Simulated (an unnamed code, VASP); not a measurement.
## Cross-check of HfO2 between VASP and the unnamed code

One calculation is typed for both programs; each brings its own data sets. How far apart do they land? The cell is taken from a series of runs on this material, whose earlier steps may have relaxed, scaled, displaced or heated it; both programs get it as it stands.

Method: plane waves, with VASP 6.6.1 beside it; PBEsol, in the unnamed code.

## (1) Set-up

The structure is orthorhombic, space group Immm (No. 71). Conventional cell: a = 3.544 Å, b = 3.603 Å, c = 5.041 Å, α = 90.00°, β = 90.00°, γ = 90.00°. Nearest to O lie 4 Hf at 2.18 to 2.19 Å. Nearest to Hf lie 8 O at 2.18 to 2.19 Å. Farther neighbours and most contacts between anions are not listed.

Structure file:

```xyz
3
Lattice="0.0206 2.5269 2.5207 2.5269 0.0206 2.5207 2.5475 2.5475 0.0000" Properties=species:S:1:pos:R:3 pbc="T T T"
O     1.2737    1.2737    1.2540
O     3.8212    3.8212    3.7874
Hf    0.0000    0.0000    0.0000
```

## (2) VASP: zone-centre phonons, PBEsol, pair 1

Second derivatives magnify differences that forces hide, and they need a tight electronic threshold.

Lines of VASP's logs that name or quote its potential files are left out.

Contents of INCAR:

```
SYSTEM = HfO2
PREC = Accurate
ENCUT = 600
EDIFF = 1E-08
NELM = 120
ISMEAR = 0
SIGMA = 0.01
LREAL = .FALSE.
ALGO = Normal
GGA = PS
NBANDS = 17
LASPH = .TRUE.
LORBIT = 11
LWAVE = .FALSE.
LCHARG = .FALSE.
ISIF = 2
IBRION = 8
GGA_COMPAT = .FALSE.
EFERMI = MIDGAP
KPAR = 2
```

Contents of POSCAR:

```
HfO2
1.0
    0.0206234858      2.5268535112      2.5206750311
    2.5268535112      0.0206234858      2.5206750311
    2.5474769970      2.5474769970      0.0000000000
O Hf
2 1
Direct
    0.2487356204      0.2487356204      0.2512643796
    0.7512643796      0.7512643796      0.7487356204
    0.0000000000      0.0000000000      0.0000000000
```

Contents of KPOINTS:

```
Automatic mesh
0
Gamma
8 8 8
0 0 0
```

Potentials, in the order of the species: O and Hf_pv (PBE family, release 64).

Launch:

```
$ mpirun -np 2 vasp_std
```

Numbers of over 12 decimals in the logs are rounded to 6 here.

Log:

```text
[banner, memory and clock lines left out]
running    2 mpi-ranks, on    1 nodes
 distrk:  each k-point on    1 cores,    2 groups
 distr:  one band on    1 cores,    1 groups

 POSCAR found type information on POSCAR O Hf
 POSCAR found :  2 types and       3 ions
|                                                                             |
|               ----> ADVICE to this user running VASP <----                  |
|                                                                             |
|     You enforced a specific xc type in the INCAR file but a different       |
|     [... a line on the potential file left out ...]
|     I HOPE YOU KNOW WHAT YOU ARE DOING!                                     |
|                                                                             |

 LDA part: xc-table for (Slater+PW92), standard interpolation
 POSCAR, INCAR and KPOINTS ok, starting setup
 FFT: planning ... GRIDC
 FFT: planning ... GRID_SOFT
 FFT: planning ... GRID
 WAVECAR not read
 entering main loop
       N       E                     dE             d eps       ncg     rms          rms(c)
DAV:   1     0.101490389605E+03    0.10149E+03   -0.13824E+04  3230   0.143E+03
DAV:   2    -0.326728084197E+02   -0.13416E+03   -0.13006E+03  4260   0.316E+02
DAV:   3    -0.368415785966E+02   -0.41688E+01   -0.41553E+01  3751   0.504E+01
DAV:   4    -0.368666863471E+02   -0.25108E-01   -0.25100E-01  4331   0.424E+00
DAV:   5    -0.368668425011E+02   -0.15615E-03   -0.15614E-03  3827   0.310E-01    0.504E+01
DAV:   6    -0.318063534296E+02    0.50605E+01   -0.20603E+01  3360   0.323E+01    0.431E+01
DAV:   7    -0.316813238201E+02    0.12503E+00   -0.68989E-01  3690   0.710E+00    0.288E+01
DAV:   8    -0.316490045384E+02    0.32319E-01   -0.23378E-01  3314   0.463E+00    0.765E+00
DAV:   9    -0.316326199239E+02    0.16385E-01   -0.49614E-02  3377   0.195E+00    0.244E+00
DAV:  10    -0.316324973082E+02    0.12262E-03   -0.30943E-03  3919   0.434E-01    0.124E-01
DAV:  11    -0.316324876411E+02    0.96671E-05   -0.15709E-04  3660   0.106E-01    0.152E-01
DAV:  12    -0.316324918297E+02   -0.41886E-05   -0.25121E-05  3582   0.367E-02    0.347E-02
DAV:  13    -0.316324922988E+02   -0.46903E-06   -0.76187E-07  4148   0.750E-03    0.882E-03
DAV:  14    -0.316324923738E+02   -0.75032E-07   -0.49369E-08  3720   0.181E-03    0.676E-04
DAV:  15    -0.316324923695E+02    0.43378E-08   -0.57519E-09  2343   0.581E-04
   1 F= -.31632492E+02 E0= -.31632492E+02  d E =0.000000E+00
 Linear response reoptimize wavefunctions to high precision
DAV:   1    -0.316324923681E+02    0.14065E-08   -0.43888E-10  2365   0.171E-04
DAV:   2    -0.316324923681E+02    0.12506E-10   -0.20595E-11  1702   0.409E-05
 Linear response DOF=           4
 Linear response progress:
  Degree of freedom:   1/  4
       N       E                     dE             d eps       ncg     rms          rms(c)
RMM:   1    -0.373901083139E+00   -0.37390E+00    0.23660E-01 19298   0.377E+00
RMM:   2    -0.362891636086E+00    0.11009E-01   -0.10614E-02 13636   0.680E-01    0.691E-01
RMM:   3    -0.364239893355E+00   -0.13483E-02   -0.83805E-04 13120   0.180E-01    0.419E-01
RMM:   4    -0.366419663420E+00   -0.21798E-02   -0.69938E-04 13201   0.175E-01    0.449E-02
RMM:   5    -0.366170238206E+00    0.24943E-03   -0.34167E-05 14993   0.344E-02    0.282E-02
RMM:   6    -0.366134631373E+00    0.35607E-04   -0.15870E-06 16138   0.632E-03    0.258E-02
RMM:   7    -0.366130607241E+00    0.40241E-05   -0.94619E-08 15925   0.167E-03    0.126E-02
RMM:   8    -0.366128644111E+00    0.19631E-05   -0.74257E-08 15476   0.246E-03    0.689E-03
RMM:   9    -0.366131248773E+00   -0.26047E-05   -0.41509E-09 15828   0.374E-04    0.232E-03
RMM:  10    -0.366131669373E+00   -0.42060E-06   -0.12744E-09 16915   0.107E-04    0.524E-04
RMM:  11    -0.366131445063E+00    0.22431E-06    0.20858E-09 17148   0.448E-05    0.548E-04
RMM:  12    -0.366131440625E+00    0.44376E-08   -0.10767E-08 17479   0.208E-05    0.573E-05
 first order change of Fermi-energy   0.24505E-04
 force on displaced ion       1 direction 1 : -10.952   0.166  -0.003
 Linear response progress:
  Degree of freedom:   2/  4
       N       E                     dE             d eps       ncg     rms          rms(c)
RMM:   1    -0.374316079453E+00   -0.37432E+00    0.23190E-01  6902   0.377E+00
RMM:   2    -0.362908357705E+00    0.11408E-01   -0.10819E-02  4996   0.681E-01    0.689E-01
RMM:   3    -0.364264133407E+00   -0.13558E-02   -0.84658E-04  4751   0.180E-01    0.418E-01
RMM:   4    -0.366443501188E+00   -0.21794E-02   -0.69469E-04  4783   0.174E-01    0.444E-02
RMM:   5    -0.366195363915E+00    0.24814E-03   -0.33754E-05  5389   0.342E-02    0.280E-02
RMM:   6    -0.366158245264E+00    0.37119E-04   -0.15629E-06  5782   0.636E-03    0.250E-02
RMM:   7    -0.366155987817E+00    0.22574E-05   -0.89245E-08  5706   0.132E-03    0.193E-02
RMM:   8    -0.366152389799E+00    0.35980E-05   -0.10325E-07  5601   0.244E-03    0.718E-03
RMM:   9    -0.366154691284E+00   -0.23015E-05   -0.79137E-09  5884   0.585E-04    0.341E-03
RMM:  10    -0.366155460256E+00   -0.76897E-06   -0.96103E-11  5860   0.115E-04    0.127E-03
RMM:  11    -0.366155577742E+00   -0.11749E-06    0.52866E-09  5806   0.789E-05    0.866E-04
RMM:  12    -0.366155442643E+00    0.13510E-06   -0.37722E-09  6257   0.268E-05    0.297E-04
RMM:  13    -0.366155437429E+00    0.52142E-08   -0.16474E-08  6127   0.141E-05    0.145E-05
 first order change of Fermi-energy   0.66618E-02
 force on displaced ion       1 direction 3 :  -0.000  -0.000 -11.119
 Linear response progress:
  Degree of freedom:   3/  4
       N       E                     dE             d eps       ncg     rms          rms(c)
RMM:   1    -0.233185190543E+00   -0.23319E+00    0.21909E+00  6146   0.970E+00
RMM:   2    -0.226317961563E+00    0.68672E-02   -0.28498E-02  7677   0.115E+00    0.800E-01
RMM:   3    -0.225444333976E+00    0.87363E-03   -0.99609E-04  9420   0.157E-01    0.422E-01
RMM:   4    -0.224754625994E+00    0.68971E-03   -0.11649E-04 10200   0.670E-02    0.192E-01
RMM:   5    -0.224358174542E+00    0.39645E-03   -0.22001E-05 10210   0.341E-02    0.187E-02
RMM:   6    -0.224371819382E+00   -0.13645E-04   -0.31240E-06 10565   0.996E-03    0.160E-02
RMM:   7    -0.224375171527E+00   -0.33521E-05   -0.44939E-07 11470   0.249E-03    0.116E-02
RMM:   8    -0.224370922237E+00    0.42493E-05   -0.68240E-06  9959   0.117E-03    0.643E-04
RMM:   9    -0.224370427598E+00    0.49464E-06   -0.50176E-06 11825   0.405E-04    0.447E-04
RMM:  10    -0.224370867066E+00   -0.43947E-06   -0.25661E-06 10740   0.156E-04    0.424E-05
RMM:  11    -0.224370875191E+00   -0.81249E-08   -0.11617E-06 11460   0.674E-05    0.799E-05
RMM:  12    -0.224370895309E+00   -0.20118E-07   -0.66123E-07 11650   0.341E-05    0.256E-05
RMM:  13    -0.224370909242E+00   -0.13934E-07   -0.33960E-07 10802   0.209E-05    0.217E-05
RMM:  14    -0.224370910895E+00   -0.16523E-08   -0.16937E-07  9027   0.151E-05    0.124E-05
RMM:  15    -0.224370913294E+00   -0.23996E-08   -0.83657E-08  7948   0.126E-05    0.179E-06
 first order change of Fermi-energy   0.22305E-04
 force on displaced ion       3 direction 1 :  -5.203   0.441  -0.000
 Linear response progress:
  Degree of freedom:   4/  4
       N       E                     dE             d eps       ncg     rms          rms(c)
RMM:   1    -0.233395985630E+00   -0.23340E+00    0.21873E+00  4016   0.964E+00
RMM:   2    -0.226341507875E+00    0.70545E-02   -0.28681E-02  4866   0.116E+00    0.797E-01
RMM:   3    -0.225469633427E+00    0.87187E-03   -0.10018E-03  5848   0.158E-01    0.419E-01
RMM:   4    -0.224782696159E+00    0.68694E-03   -0.11935E-04  6294   0.670E-02    0.191E-01
RMM:   5    -0.224385916307E+00    0.39678E-03   -0.22451E-05  6311   0.343E-02    0.185E-02
RMM:   6    -0.224397151901E+00   -0.11236E-04   -0.33808E-06  6540   0.986E-03    0.160E-02
RMM:   7    -0.224400509539E+00   -0.33576E-05   -0.59172E-07  6922   0.294E-03    0.140E-02
RMM:   8    -0.224400491500E+00    0.18040E-07   -0.31171E-06  6398   0.108E-03    0.309E-03
RMM:   9    -0.224397356097E+00    0.31354E-05   -0.38748E-06  6544   0.671E-04    0.795E-04
RMM:  10    -0.224397624172E+00   -0.26807E-06   -0.26553E-06  6900   0.202E-04    0.105E-04
RMM:  11    -0.224397761935E+00   -0.13776E-06   -0.13000E-06  7324   0.823E-05    0.710E-05
RMM:  12    -0.224397801613E+00   -0.39678E-07   -0.61176E-07  7108   0.381E-05    0.673E-05
RMM:  13    -0.224397815158E+00   -0.13545E-07   -0.31037E-07  6986   0.235E-05    0.336E-06
RMM:  14    -0.224397816028E+00   -0.86993E-09   -0.15357E-07  5834   0.163E-05    0.763E-06
RMM:  15    -0.224397819615E+00   -0.35873E-08   -0.67893E-08  4870   0.132E-05    0.898E-07
 first order change of Fermi-energy   0.40129E-04
 force on displaced ion       3 direction 3 :  -0.000  -0.000  -5.253
 Linear response finished
```

Parts of OUTCAR (step 2):

```text
ion  position               nearest neighbor table
   1  0.249  0.249  0.251-   3 2.18   3 2.18   3 2.19   3 2.19
   2  0.751  0.751  0.749-   3 2.18   3 2.18   3 2.19   3 2.19
   3  0.000  0.000  0.000-   2 2.18   2 2.18   1 2.18   1 2.18   2 2.19   1 2.19   2 2.19   1 2.19

  LATTYP: Found a body centered orthorhombic cell.
 ALAT       =     3.5443444923
 B/A-ratio  =     1.0164577757
 C/A-ratio  =     1.4223645791

 Subroutine GETGRP returns: Found  8 space group operations
 (whereof  8 operations were pure point group operations)

The static configuration has the point symmetry D_2h.

 Found     95 irreducible k-points:

   k-points           NKPTS =     95   k-points in BZ     NKDIM =     95   number of bands    NBANDS=     17

   dimension x,y,z NGX =    30 NGY =   30 NGZ =   30
   dimension x,y,z NGXF=    60 NGYF=   60 NGZF=   60

   ENCUT  =  600.0 eV  44.10 Ry    6.64 a.u.   7.13  7.13  7.20*2*pi/ulx,y,z

   NELECT =      22.0000    total number of electrons

 k-points in reciprocal lattice and weights: Automatic mesh
   0.00000000  0.00000000  0.00000000       0.002
   0.12500000 -0.00000000  0.00000000       0.008
   0.25000000 -0.00000000  0.00000000       0.008
   0.37500000  0.00000000  0.00000000       0.008
   0.50000000 -0.00000000  0.00000000       0.004
   0.12500000  0.12500000  0.00000000       0.004
   0.25000000  0.12500000  0.00000000       0.008
   0.37500000  0.12500000  0.00000000       0.008
   0.50000000  0.12500000  0.00000000       0.008
[...]
0.25000000  0.25000000  0.50000000       0.004
  -0.25000000  0.25000000  0.50000000       0.004

 average (electrostatic) potential at core
       1 -69.4958       2 -69.4958       3 -36.9519

  Total       -1.0357197     -1.0357197     -0.8037523     -0.2220611      0.0000000      0.0000000
  in kB      -51.5554729    -51.5554729    -40.0087303    -11.0536301      0.0000000      0.0000000
  external PRESSURE =     -47.7065587 kB  Pullay stress =       0.0000000 kB

  energy-cutoff  :      600.00
  volume of cell :       32.19
      direct lattice vectors                 reciprocal lattice vectors
     0.020623486  2.526853511  2.520675031    -0.199502837  0.199502837  0.198359564
     2.526853511  0.020623486  2.520675031     0.199502837 -0.199502837  0.198359564
     2.547476997  2.547476997  0.000000000     0.196272626  0.196272626 -0.198359564

 POSITION                                       TOTAL-FORCE (eV/Angst)
 -----------------------------------------------------------------------------------
      1.27374      1.27374      1.25396         0.000000      0.000000      0.008451
      3.82122      3.82122      3.78739         0.000000      0.000000     -0.008451
      0.00000      0.00000      0.00000        -0.000000     -0.000000      0.000000
 -----------------------------------------------------------------------------------
    total drift:                                0.000000      0.000000      0.000000

 Eigenvectors and eigenvalues of the dynamical matrix
 ----------------------------------------------------

   1 f  =   17.309095 THz   108.756250 2PiTHz  577.369252 cm-1    71.584632 meV
             X         Y         Z           dx          dy          dz
      1.273738  1.273738  1.253963     0.000000   -0.000000   -0.707107
      3.821215  3.821215  3.787387    -0.000000    0.000000    0.707107
      0.000000  0.000000  0.000000    -0.000000    0.000000    0.000000

   2 f  =   17.224380 THz   108.223971 2PiTHz  574.543472 cm-1    71.234280 meV
             X         Y         Z           dx          dy          dz
      1.273738  1.273738  1.253963     0.500000   -0.500000    0.000000
      3.821215  3.821215  3.787387    -0.500000    0.500000   -0.000000
      0.000000  0.000000  0.000000    -0.000000    0.000000    0.000000

   3 f  =   17.117131 THz   107.550107 2PiTHz  570.966037 cm-1    70.790734 meV
             X         Y         Z           dx          dy          dz
      1.273738  1.273738  1.253963    -0.500000   -0.500000    0.000000
      3.821215  3.821215  3.787387     0.500000    0.500000   -0.000000
      0.000000  0.000000  0.000000     0.000000    0.000000    0.000000

   4 f  =    7.120801 THz    44.741309 2PiTHz  237.524339 cm-1    29.449251 meV
             X         Y         Z           dx          dy          dz
      1.273738  1.273738  1.253963    -0.460323    0.460323   -0.000000
      3.821215  3.821215  3.787387    -0.460323    0.460323   -0.000000
      0.000000  0.000000  0.000000     0.276054   -0.276054    0.000000

   5 f  =    6.875144 THz    43.197807 2PiTHz  229.330135 cm-1    28.433300 meV
             X         Y         Z           dx          dy          dz
      1.273738  1.273738  1.253963     0.000000   -0.000000   -0.651089
      3.821215  3.821215  3.787387     0.000000   -0.000000   -0.651089
      0.000000  0.000000  0.000000    -0.000000   -0.000000    0.390086

   6 f  =    6.558087 THz    41.205674 2PiTHz  218.754227 cm-1    27.122055 meV
             X         Y         Z           dx          dy          dz
      1.273738  1.273738  1.253963    -0.460548   -0.460548   -0.000000
      3.821215  3.821215  3.787387    -0.460548   -0.460548   -0.000000
      0.000000  0.000000  0.000000     0.275300    0.275300    0.000000

   7 f/i=    0.001350 THz     0.008483 2PiTHz    0.045036 cm-1     0.005584 meV
             X         Y         Z           dx          dy          dz
      1.273738  1.273738  1.253963    -0.000000    0.000000    0.275833
      3.821215  3.821215  3.787387    -0.000000    0.000000    0.275833
      0.000000  0.000000  0.000000    -0.000000    0.000000    0.920778

   8 f/i=    0.003821 THz     0.024010 2PiTHz    0.127465 cm-1     0.015804 meV
             X         Y         Z           dx          dy          dz
      1.273738  1.273738  1.253963    -0.195200    0.195200   -0.000000
      3.821215  3.821215  3.787387    -0.195200    0.195200   -0.000000
      0.000000  0.000000  0.000000    -0.650995    0.650995   -0.000000

   9 f/i=    0.004074 THz     0.025596 2PiTHz    0.135883 cm-1     0.016847 meV
             X         Y         Z           dx          dy          dz
      1.273738  1.273738  1.253963     0.194667    0.194667   -0.000000
      3.821215  3.821215  3.787387     0.194667    0.194667   -0.000000
      0.000000  0.000000  0.000000     0.651314    0.651314   -0.000000

 ELASTIC MODULI CONTR FROM IONIC RELAXATION (kBar)
 Direction    XX          YY          ZZ          XY          YZ          ZX
 --------------------------------------------------------------------------------
 XX          -2.2066     -2.2066     -1.3298     23.8023      0.0000      0.0000
 YY          -2.2066     -2.2066     -1.3298     23.8023      0.0000      0.0000
 ZZ          -1.3298     -1.3298     -0.8014     14.3442      0.0000      0.0000
 XY          23.8023     23.8023     14.3442   -256.7568     -0.0000     -0.0000
 YZ           0.0000      0.0000      0.0000     -0.0000   -265.6792     46.6187
 ZX           0.0000      0.0000      0.0000     -0.0000     46.6187   -254.6185
 --------------------------------------------------------------------------------
```

[end of part 1 of 2]

[Lines on the potential files, build, host, timing and source positions are cut from VASP's logs without a mark.]

[Logs are printed without paths, hosts, clocks, repeated set-up lines and the standing remarks that a program may print on its own settings, such as how far it seeks lower states.]

[Hosts, paths, dates, database ids (printed as entryN), source tags and the programs' standing remarks are cut or masked in the printed files.]

[VASP runs that did not converge can be left out without a line of their own.]
